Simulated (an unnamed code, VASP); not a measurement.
## MnSe in two plane-wave programs

Aim: how closely do two programs agree when they are given the same cell, functional and k mesh?

Calculated with the unnamed code; plane waves, with VASP 6.6.1 beside it; single point at PBEsol.

The database entry behind the starting cell differs from later determinations by our own check (about 0.4 % short), so it need not match the best structure at ambient conditions.

## Step 1: Starting point

The structure is cubic, space group Fm-3m (No. 225). Conventional cell: a = 5.440 Å, b = 5.440 Å, c = 5.440 Å, α = 90.00°, β = 90.00°, γ = 90.00°. Se has 6 Mn at 2.72 Å nearest. Nearest to Mn lie 6 Se at 2.72 Å. Farther neighbours and most contacts between anions are not listed.

As a file:

```xyz
4
Lattice="0.0000 2.7200 2.7200 2.7200 0.0000 2.7200 5.4400 5.4400 0.0000" Properties=species:S:1:pos:R:3 pbc="T T T"
Se    2.7200    2.7200    2.7200
Se    5.4400    5.4400    2.7200
Mn    0.0000    0.0000    0.0000
Mn    2.7200    2.7200    0.0000
```

## Step 2: VASP: single point, PBEsol

A single point gives forces, pressure and levels at one fixed geometry, so differences don't come from the geometry; what else differs is listed under the comparison.

Lines of VASP's logs that name or quote its potential files are left out.

Input file INCAR:

```
SYSTEM = MnSe
PREC = Accurate
ENCUT = 400
EDIFF = 1E-05
NELM = 100
ISMEAR = 0
SIGMA = 0.05
LREAL = .FALSE.
ALGO = Normal
GGA = PS
NBANDS = 27
ISPIN = 2
MAGMOM = 0 0 4 -4
LMAXMIX = 4
LORBIT = 11
LWAVE = .FALSE.
LCHARG = .FALSE.
KPAR = 4
```

Input file POSCAR:

```
MnSe
1.0
    0.0000000000      2.7200000000      2.7200000000
    2.7200000000      0.0000000000      2.7200000000
    5.4400000000      5.4400000000      0.0000000000
Se Mn
2 2
Direct
    0.5000000000      0.5000000000      0.2500000000
    0.5000000000      0.5000000000      0.7500000000
    0.0000000000      0.0000000000      0.0000000000
    0.0000000000      0.0000000000      0.5000000000
```

Input file KPOINTS:

```
Automatic mesh
0
Gamma
8 8 8
0 0 0
```

Potentials, in the order of the species: Se and Mn_pv (PBE family, release 64).

The run is started by

```bash
> mpirun -np 4 vasp_std
```

Numbers of over 12 decimals in the logs are rounded to 6 here.

Output:

```text
[banner, memory and clock lines left out]
running    4 mpi-ranks, on    1 nodes
 distrk:  each k-point on    1 cores,    4 groups
 distr:  one band on    1 cores,    1 groups

 POSCAR found type information on POSCAR SeMn
 POSCAR found :  2 types and       4 ions
|                                                                             |
|               ----> ADVICE to this user running VASP <----                  |
|                                                                             |
|     You enforced a specific xc type in the INCAR file but a different       |
|     [... a line on the potential file left out ...]
|     I HOPE YOU KNOW WHAT YOU ARE DOING!                                     |
|                                                                             |

 LDA part: xc-table for (Slater+PW92), standard interpolation
 POSCAR, INCAR and KPOINTS ok, starting setup
 FFT: planning ... GRIDC
 FFT: planning ... GRID_SOFT
 FFT: planning ... GRID
 WAVECAR not read
 entering main loop
       N       E                     dE             d eps       ncg     rms          rms(c)
DAV:   1     0.310770141610E+03    0.31077E+03   -0.18426E+04  8004   0.122E+03
DAV:   2    -0.688224876598E+01   -0.31765E+03   -0.30682E+03  7140   0.359E+02
DAV:   3    -0.294880475736E+02   -0.22606E+02   -0.22181E+02  8279   0.994E+01
DAV:   4    -0.300486229122E+02   -0.56058E+00   -0.55885E+00  7980   0.153E+01
DAV:   5    -0.300557960502E+02   -0.71731E-02   -0.71715E-02  8025   0.205E+00    0.129E+01
DAV:   6    -0.282931453076E+02    0.17627E+01   -0.19092E+01  8169   0.405E+01    0.128E+01
DAV:   7    -0.281833235871E+02    0.10982E+00   -0.22820E+00  7440   0.160E+01    0.679E+00
DAV:   8    -0.281824155937E+02    0.90799E-03   -0.15869E-01  8389   0.280E+00    0.369E+00
DAV:   9    -0.281695373122E+02    0.12878E-01   -0.33685E-02  7757   0.196E+00    0.386E-01
DAV:  10    -0.281719024070E+02   -0.23651E-02   -0.91419E-03  7482   0.796E-01    0.172E-01
DAV:  11    -0.281721365689E+02   -0.23416E-03   -0.72693E-04  7591   0.172E-01    0.825E-02
DAV:  12    -0.281721767319E+02   -0.40163E-04   -0.35001E-04  7613   0.873E-02    0.554E-02
DAV:  13    -0.281721883160E+02   -0.11584E-04   -0.15127E-05  6025   0.256E-02    0.262E-02
DAV:  14    -0.281721903034E+02   -0.19874E-05   -0.42756E-06  3990   0.186E-02
   1 F= -.28172190E+02 E0= -.28172190E+02  d E =-.277884E-16  mag=     0.0000
```

Parts of OUTCAR (step 2):

```text
ion  position               nearest neighbor table
   1  0.500  0.500  0.250-   3 2.72   3 2.72   4 2.72   3 2.72   4 2.72   4 2.72
   2  0.500  0.500  0.750-   4 2.72   3 2.72   4 2.72   3 2.72   4 2.72   3 2.72
   3  0.000  0.000  0.000-   2 2.72   1 2.72   2 2.72   1 2.72   2 2.72   1 2.72
   4  0.000  0.000  0.500-   1 2.72   1 2.72   2 2.72   1 2.72   2 2.72   2 2.72

  LATTYP: Found a trigonal (rhomboedric) cell.
 ALAT       =     6.6626121004
 COS(alpha) =     0.8333333333

 Subroutine GETGRP returns: Found 12 space group operations
 (whereof 12 operations were pure point group operations)

The static configuration has the point symmetry D_3d.

 Found     65 irreducible k-points:

   k-points           NKPTS =     65   k-points in BZ     NKDIM =     65   number of bands    NBANDS=     27

   dimension x,y,z NGX =    28 NGY =   28 NGZ =   50
   dimension x,y,z NGXF=    56 NGYF=   56 NGZF=  100

   ENCUT  =  400.0 eV  29.40 Ry    5.42 a.u.   6.27  6.27 12.55*2*pi/ulx,y,z

   NELECT =      38.0000    total number of electrons

 k-points in reciprocal lattice and weights: Automatic mesh
   0.00000000  0.00000000  0.00000000       0.002
   0.12500000  0.00000000  0.00000000       0.012
   0.25000000  0.00000000  0.00000000       0.012
   0.37500000  0.00000000  0.00000000       0.012
   0.50000000  0.00000000  0.00000000       0.006
   0.12500000  0.12500000  0.00000000       0.012
   0.25000000  0.12500000  0.00000000       0.023
   0.37500000  0.12500000  0.00000000       0.023
   0.50000000  0.12500000  0.00000000       0.023
[...]
0.00000000  0.00000000  0.50000000       0.002
   0.50000000  0.00000000  0.50000000       0.006

 average (electrostatic) potential at core
       1 -52.8770       2 -52.8770       3 -69.3958       4 -69.3958

 E-fermi :   5.5640

 spin component 1
 k-point     1 :       0.0000    0.0000    0.0000
  band No.  band energies     occupation
    ...
     15       4.0263      1.00000
     16       4.0263      1.00000
     17       4.2117      1.00000
     18       4.2117      1.00000
     19       4.2170      1.00000
     20       6.2629      0.00000
     21       6.2629      0.00000
     22       6.3275      0.00000
     23       7.0325      0.00000
     24       7.7633      0.00000
    ...

 k-point     2 :       0.1250    0.0000    0.0000
  band No.  band energies     occupation
    ...
     15       3.1106      1.00000
     16       3.4049      1.00000
     17       3.5294      1.00000
     18       4.6512      1.00000
     19       4.7065      1.00000
     20       6.2077      0.00000
     21       6.3828      0.00000
     22       6.4275      0.00000
     23       7.2026      0.00000
     24       7.3208      0.00000
    ...

 k-point     3 :       0.2500    0.0000    0.0000
  band No.  band energies     occupation
    ...
     15       2.5234      1.00000
     16       2.9339      1.00000
     17       3.1667      1.00000
     18       4.7129      1.00000
     19       4.7891      1.00000
     20       6.0467      0.00000
     21       6.5148      0.00000
     22       6.6356      0.00000
     23       7.1271      0.00000
     24       7.2278      0.00000
    ...

 k-point     4 :       0.3750    0.0000    0.0000
  band No.  band energies     occupation
    ...
     15       2.4899      1.00000
     16       2.8493      1.00000
     17       2.9211      1.00000
     18       4.3969      1.00000
     19       4.6459      1.00000
     20       5.9288      0.00000
     21       6.6631      0.00000
     22       6.6800      0.00000
     23       7.1555      0.00000
     24       7.6106      0.00000
    ...

 k-point     5 :       0.5000    0.0000    0.0000
  band No.  band energies     occupation
    ...
     15       2.5018      1.00000
     16       2.6735      1.00000
     17       2.8200      1.00000
     18       4.2281      1.00000
     19       4.5611      1.00000
     20       5.8352      0.00000
     21       6.4544      0.00000
     22       6.7425      0.00000
     23       6.8290      0.00000
     24       7.8796      0.00000
    ...

 k-point     6 :       0.1250    0.1250    0.0000
  band No.  band energies     occupation
    ...
     15       2.7591      1.00000
     16       3.8980      1.00000
     17       3.9643      1.00000
     18       4.1078      1.00000
     19       4.2973      1.00000
     20       6.2336      0.00000
     21       6.3572      0.00000
     22       6.4214      0.00000
     23       6.9283      0.00000
     24       7.6895      0.00000
    ...

  Total       -2.7686563     -2.7686563     -2.7686563     -0.0468313      0.0468313      0.0468313
  in kB      -55.1077808    -55.1077808    -55.1077808     -0.9321374      0.9321374      0.9321374
  external PRESSURE =     -55.1077808 kB  Pullay stress =       0.0000000 kB

  energy-cutoff  :      400.00
  volume of cell :       80.49
      direct lattice vectors                 reciprocal lattice vectors
     0.000000000  2.720000000  2.720000000    -0.183823529  0.183823529  0.183823529
     2.720000000  0.000000000  2.720000000     0.183823529 -0.183823529  0.183823529
     5.440000000  5.440000000  0.000000000     0.091911765  0.091911765 -0.091911765

 POSITION                                       TOTAL-FORCE (eV/Angst)
 -----------------------------------------------------------------------------------
      2.72000      2.72000      2.72000        -0.000000      0.000000      0.000000
      5.44000      5.44000      2.72000         0.000000     -0.000000      0.000000
      0.00000      0.00000      0.00000         0.000000     -0.000000     -0.000000
      2.72000      2.72000      0.00000         0.000000      0.000000     -0.000000
 -----------------------------------------------------------------------------------
    total drift:                               -0.000000      0.000000      0.000000

  FREE ENERGIE OF THE ION-ELECTRON SYSTEM (eV)
  ---------------------------------------------------
  free  energy   TOTEN  =       -28.1721903034 eV

  energy  without entropy=      -28.1721903034  energy(sigma->0) =      -28.17219030

 total charge
# of ion       s       p       d       tot
------------------------------------------
    1        1.448   2.384   0.032   3.863
    2        1.448   2.384   0.032   3.863
    3        0.217   6.151   4.951  11.319
    4        0.217   6.151   4.951  11.319
--------------------------------------------------
tot          3.330  17.070   9.965  30.365

 magnetization (x)
# of ion       s       p       d       tot
------------------------------------------
    1        0.000   0.000   0.000   0.000
    2        0.000   0.000   0.000   0.000
    3        0.021   0.016   4.143   4.179
    4       -0.021  -0.016  -4.143  -4.179
--------------------------------------------------
tot          0.000   0.000   0.000   0.000

[... 1 further part left out ...]
```

The magnetic state follows from one typed start and may not be the lowest. The gap is read on the k-mesh alone, so it is an upper bound where the band edges lie off the mesh. LASPH is off, so gradient terms of the non-spherical density inside the spheres are left out; for open d or f shells this can shift gaps and moments. The PAW data sets were made with PBE, which is usual practice but a small mismatch for other functionals.

## Step 3: unnamed code: single point, PBEsol

The unnamed code runs on its default PAW (the set named soft_2) files.

The same cell, functional, mesh and smearing now go to the unnamed code, which takes its cutoff from its data sets.

Input file input.yaml:

```yaml
crystal:
  lattice:
    - [0.0, 2.72, 2.72]
    - [2.72, 0.0, 2.72]
    - [5.44, 5.44, 0.0]
  atoms:
    - { symbol: Se, position: [0.5, 0.5, 0.25] }
    - { symbol: Se, position: [0.5, 0.5, 0.75] }
    - { symbol: Mn, position: [0.0, 0.0, 0.0], spin: 4.0 }
    - { symbol: Mn, position: [0.0, 0.0, 0.5], spin: -4.0 }
hamiltonian:
  xc: pbesol
  pseudopotentials: { kind: paw }
magnetization:
  spin_polarized: true
kpoints:
  mp_grid: { grid: [8, 8, 8] }
scf:
  occupations: { method: gaussian, width: 0.05 }
  n_extra_bands: 11
output:
  forces: true
  stress: true
  eigenvalues: true
  write_density: true
  write_potential: true
  elf: true
  volumetric_format: npy
```

The run is started by

```bash
> dft run input.yaml --threads 2 --pin off --max-ram 4608MiB --backend cpu --events-out ev --progress --plain --runs-dir out
```

Output:

```text
scf.n_extra_bands = 11 over 31 filled bands (N_el = 62.0): the run solves 42 bands
Engine: dft, aarch64-unknown-linux-gnu
Pseudopotentials: kind: paw
Pseudopotential: Se, paw, valence charge 16, recommended cutoff 420 eV (normal), Se.paw
Pseudopotential: Mn, paw, valence charge 15, recommended cutoff 420 eV (normal), Mn.paw
Functional definition: PBEsol
  exchange = pbesol_x
  correlation = pbesol_c
Crystal: 4 atoms, lattice volume = 80.495 Å³
Basis set: ecut = 420 eV, 1527 PW (Γ), exchange–correlation on 54×54×108 points (8 copies of the dense FFT grid, shifted against one another)
Bands: 42, of which v1, the nominal top of the filled ones, is band 31 counted from 1 (30 counted from 0)
Symmetry: 12 space group operations
Space group: R-3m (ITA 166), of the structure as read, at distance tolerance 4.3e-5 Å
Magnetic group: BNS 166.102 (UNI 1332), of the structure as read, at distance tolerance 4.3e-5 Å
k-points: 65 of 512
Non-local potential: Se, projectors of the file, l = 0: 2, l = 1: 2, l = 2: 3, l = 3: 1
Non-local potential: Mn, projectors of the file, l = 0: 3, l = 1: 2, l = 2: 3, l = 3: 1
PAW form: soft (Blöchl's): semilocal exchange-correlation on the pseudo side does not see the compensation charge
PAW frozen core: Se, regenerated for the run's functional, and the local potential with it (the file was generated under x = pbe(κ = 0.804, μ = 0.219515), c = pbe(β = 0.066725))
PAW frozen core: Mn, regenerated for the run's functional, and the local potential with it (the file was generated under x = pbe(κ = 0.804, μ = 0.219515), c = pbe(β = 0.066725))
PAW one-centre angular grid: Se, 590 points (default); XC on 64 Gauss nodes
PAW one-centre angular grid: Mn, 590 points (default); XC on 64 Gauss nodes
Initial density: superposition of atomic densities (chi_scale 0.1, normalization cell, long waves kept (reshape's long-wave potential 0.00 eV rms))
Starting moments: Σ|m| = 8 μB on 2 of 4 sites
Starting magnetic order: antiferromagnet; a translation exchanges its spin sublattices: spin-degenerate at every k-point
Initial wavefunctions: pseudopotential atomic-orbital guess
Functional: x = pbesol(κ = 0.804, μ = 0.123457), c = pbesol(β = 0.046)
SCF iter   1: F=—  HF=-18588.224760 eV  |F-HF|=—  |Δ(HF+E_count)|=         —  Δρ=7.86e-2 (↑7.86e-2 ↓7.86e-2)  dr2=1.83e1  dr2_m=6.24e-1  M=0.000 μB ∫|m|=8.137 μB  β_m=0.30  ethr=3.10e-3  ⟨swp⟩=4.8  Hψ=9123  notcnv=0  defer=25
Mixer restart at iter 1: flushing history
preconditioner: auto → Kerker (q_TF=auto, 2.612 Å⁻¹)  [metal: Δε(μ)=0.006 eV  Ē_g=8.033 eV  σ=0.050 eV  W_gap=0.07  n_scr=28 (ndim 8)  ℏωp=21.1 eV  f_vac=0.000  D(μ)=2.58/eV (n_scr^D=22)]
spin=Collinear: Kerker preconditioning applied to the charge; magnetization (m = ρ↑ − ρ↓) channel mixes plain (no charge-response kernel on spin).
SCF iter   2: F=—  HF=-18587.526854 eV  |F-HF|=—  |Δ(HF+E_count)|=   6.98e-1  Δρ=3.79e-2 (↑3.79e-2 ↓3.79e-2)  dr2=4.03e0  dr2_m=3.84e-1  M=0.000 μB ∫|m|=8.522 μB  β_m=0.41  ethr=3.10e-3  ⟨swp⟩=3.0  Hψ=5916  notcnv=0  defer=310
SCF iter   3: F=—  HF=-18587.129105 eV  |F-HF|=—  |Δ(HF+E_count)|=   3.98e-1  Δρ=1.44e-2 (↑1.44e-2 ↓1.44e-2)  dr2=5.69e-1  dr2_m=6.31e-2  M=0.000 μB ∫|m|=8.688 μB  β_m=0.57  ethr=3.10e-3  ⟨swp⟩=2.6  Hψ=4121  notcnv=0  defer=284
SCF iter   4: F=—  HF=-18586.892934 eV  |F-HF|=—  |Δ(HF+E_count)|=   2.36e-1  Δρ=5.60e-3 (↑5.60e-3 ↓5.60e-3)  dr2=4.30e-2  dr2_m=1.83e-3  M=0.000 μB ∫|m|=8.828 μB  β_m=0.78  ethr=9.18e-4  ⟨swp⟩=3.0  Hψ=4267  notcnv=0  defer=284
SCF iter   5: F=—  HF=-18586.931732 eV  |F-HF|=—  |Δ(HF+E_count)|=   3.88e-2  Δρ=2.45e-3 (↑2.45e-3 ↓2.45e-3)  dr2=1.33e-2  dr2_m=1.14e-3  M=0.000 μB ∫|m|=8.881 μB  β_m=0.89  ethr=6.93e-5  ⟨swp⟩=2.4  Hψ=4219  notcnv=0  defer=282
SCF iter   6: F=—  HF=-18586.931966 eV  |F-HF|=—  |Δ(HF+E_count)|=   2.34e-4  Δρ=6.56e-4 (↑6.56e-4 ↓6.56e-4)  dr2=4.45e-4  dr2_m=2.17e-4  M=0.000 μB ∫|m|=8.881 μB  β_m=0.86  ethr=2.14e-5  ⟨swp⟩=2.0  Hψ=3850  notcnv=0  defer=282
SCF iter   7: F=—  HF=-18586.931915 eV  |F-HF|=—  |Δ(HF+E_count)|=   5.05e-5  Δρ=2.63e-4 (↑2.63e-4 ↓2.63e-4)  dr2=9.42e-5  dr2_m=3.66e-5  M=0.000 μB ∫|m|=8.882 μB  β_m=0.81  ethr=7.18e-7  ⟨swp⟩=2.0  Hψ=4443  notcnv=0  defer=282
SCF iter   8: F=—  HF=-18586.931901 eV  |F-HF|=—  |Δ(HF+E_count)|=   1.38e-5  Δρ=7.18e-5 (↑7.18e-5 ↓7.18e-5)  dr2=6.51e-6  dr2_m=2.50e-6  M=0.000 μB ∫|m|=8.881 μB  β_m=0.91  ethr=1.52e-7  ⟨swp⟩=2.0  Hψ=4420  notcnv=0  defer=282
SCF iter   9: F=—  HF=-18586.931905 eV  |F-HF|=—  |Δ(HF+E_count)|=   4.22e-6  Δρ=1.30e-5 (↑1.30e-5 ↓1.30e-5)  dr2=5.62e-7  dr2_m=1.27e-8  M=0.000 μB ∫|m|=8.881 μB  β_m=0.95  ethr=1.05e-8  ⟨swp⟩=2.0  Hψ=3643  notcnv=0  defer=282
SCF iter  10: F=—  HF=-18586.931906 eV  |F-HF|=—  |Δ(HF+E_count)|=   2.36e-7  Δρ=5.63e-6 (↑5.63e-6 ↓5.63e-6)  dr2=7.29e-8  dr2_m=1.11e-8  M=0.000 μB ∫|m|=8.881 μB  β_m=0.98  ethr=9.07e-10  ⟨swp⟩=2.0  Hψ=3540  notcnv=0  defer=282
SCF iter  11: F=-18586.931906 eV  HF=-18586.931906 eV  |F-HF|=1.14e-9  |Δ(HF+E_count)|=   2.34e-9  Δρ=8.97e-7 (↑8.97e-7 ↓8.97e-7)  dr2=1.93e-9  dr2_m=6.54e-11  M=0.000 μB ∫|m|=8.881 μB  ethr=1.18e-10  ⟨swp⟩=10.8  Hψ=17756  notcnv=0
SCF 1 converged in 11 iterations: F = -18586.931906 eV  dr2 = 1.93e-9
  greatest PAW one-centre occupation: 1.003 electrons in one spin orbital (limit 2), on the Mn atom at site 3 (counted from 0), in its partial waves of l = 1
SCF converged after 11 iterations
Magnetization: 0.0000 μB (31.0000 up, 31.0000 down)
Absolute magnetization: 8.8867 μB (∫|ρ↑−ρ↓|, with the PAW one-centre terms)
Spin contamination: 4.6743 ħ² per cell (⟨S²⟩ above its minimum at these occupations)
Per-site moments (μB) at R_I (Å): [(-1.0941389485563375e-15, 1.122), (1.147740986627549e-15, 1.122000), (4.187546, 1.122000), (-4.187546, 1.122)]
Free energy (F): -18586.931906 eV
Harris-Foulkes:  -18586.931906 eV  (|F-HF|=1.14e-9)
Internal energy: -18586.931906 eV  (E = F + TS)
E sigma→0 (E₀):  -18586.931906 eV
Fermi energy:    11.025423 eV
--- Per-component energies (eV) ---
  E_band       = -1298.929660
  E_kinetic    = 836.176758
  E_local      = -8820.646579  (includes V_loc(G=0)·N_el)
  E_nonlocal   = -676.773446
  E_hartree    = 4011.498174
  E_xc         = -426.001575
  E_vxc        = -477.885409  (∫ρ·V_xc dr)
  E_paw        = -6291.508044  (= ΣΔE_a)
  E_vpaw       = -182.793663  (= ΣTr[D̂ρ^β])
  E_aug_tail   = -0.001209  (compensation charges beyond the density's cutoff)
  E_ewald      = -7222.032187
  E_core_change = 2.356201  (= ΣΔE_core)
  E_smearing   = -0.000000  (= −TS)
  E_closure    = 0.000000  (closes the sum)
  Σ components = -18586.931906   (vs F -18586.931906, Δ=0.00e0)
--- Forces (eV/Å), atoms counted from 1 ---
  atom   1  Se     0.00000000     0.00000000    -0.00000000
  atom   2  Se    -0.00000000    -0.00000000     0.00000000
  atom   3  Mn     0.00000000     0.00000000    -0.00000000
  atom   4  Mn     0.00000000     0.00000000     0.00000000
  max |Σ_I F_I| component: 4.84e-29 eV/Å
--- Stress (GPa, compression-positive) ---
       -5.171526      -0.100724       0.100724
       -0.100724      -5.171526       0.100724
        0.100724       0.100724      -5.171526
  P = ⅓ Tr σ = -5.1715 GPa (-51.715 kbar)
--- Band table (eV; the first three rows and the last of 130) ---
  k-point 0 ↑: bands = [... 27 lower, 9.4977, 9.6645, 9.6645, 9.6697, 11.7524, 11.7524, 11.8150, 12.4785, ... 7 higher]
  k-point 1 ↑: bands = [... 27 lower, 9.1912, 9.3138, 9.9858, 9.9858, 11.7459, 11.7459, 11.8286, 12.8093, ... 7 higher]
  k-point 2 ↑: bands = [... 27 lower, 8.8676, 8.8676, 10.3490, 10.3490, 11.7287, 11.7287, 11.7782, 13.0231, ... 7 higher]
  k-point 64 ↓: bands = [... 27 lower, 8.3245, 8.5203, 9.2391, 9.7166, 11.8560, 11.9680, 12.1729, 12.2608, ... 7 higher]
```

Wall time 11 s (2 threads of Arm Neoverse V2, shared host); peak memory 0.6 GiB.

The run ends at a pressure of -5.17 GPa.

## Step 4: Side by side

Known differences besides the PAW data sets themselves: the data sets hold 62 valence electrons in the unnamed code (default PAW (the set named soft_2) files) and 38 in VASP; the cutoff is 420 eV in the unnamed code and 400 eV in VASP; the unnamed code makes its cores anew for this functional, VASP keeps those of its PBE data sets; VASP leaves aspherical gradient terms in its spheres out (LASPH is not set), the unnamed code keeps them; site moments are counted in spheres of each program's own size. Total energies have different zeros and are not compared.

The two programs side by side:

```
              quantity  unnamed  VASP  difference
        pressure (GPa)   -5.17  -5.51       +0.34
gap on the k mesh (eV)   0.583  0.567      +0.016
    moment on Mn4 (μB)   -4.19  -4.18       -0.01
    moment on Mn3 (μB)    4.19   4.18       +0.01
```

## Step 5: What moves the difference

An all-electron run, which needs no data sets, serves as referee.

```
                              run  difference in gap on the k mesh (eV)
                         as above                                 0.016
The unnamed code's all-electron LAPW method                                 0.018
```

The further unnamed-code run took 41 s on 2 threads of Arm Neoverse V2, shared host.

## Step 6: What came out

* difference in gap on the k mesh (single point, PBEsol): 0.016 eV

**Reading.** The difference in gap on the k mesh is 0.016 eV (single point, PBEsol), within the 0.08 eV picked in this series as the mark of a large difference. For single point, PBEsol: no further run halves the difference in gap on the k mesh; only the unnamed code's side was varied. The all-electron run, which needs no data set, lies 0.018 eV from VASP and 0.0020 eV from the unnamed code's PAW result, so it sides with the unnamed code. Differences of this kind measure data sets and numerical settings, not the functional's error against experiment.

[Lines on the potential files, build, host, timing and source positions are cut from VASP's logs without a mark.]

[Logs are printed without paths, hosts, clocks, repeated set-up lines and the standing remarks that a program may print on its own settings, such as how far it seeks lower states.]

[Hosts, paths, dates, database ids (printed as entryN), source tags and the programs' standing remarks are cut or masked in the printed files.]
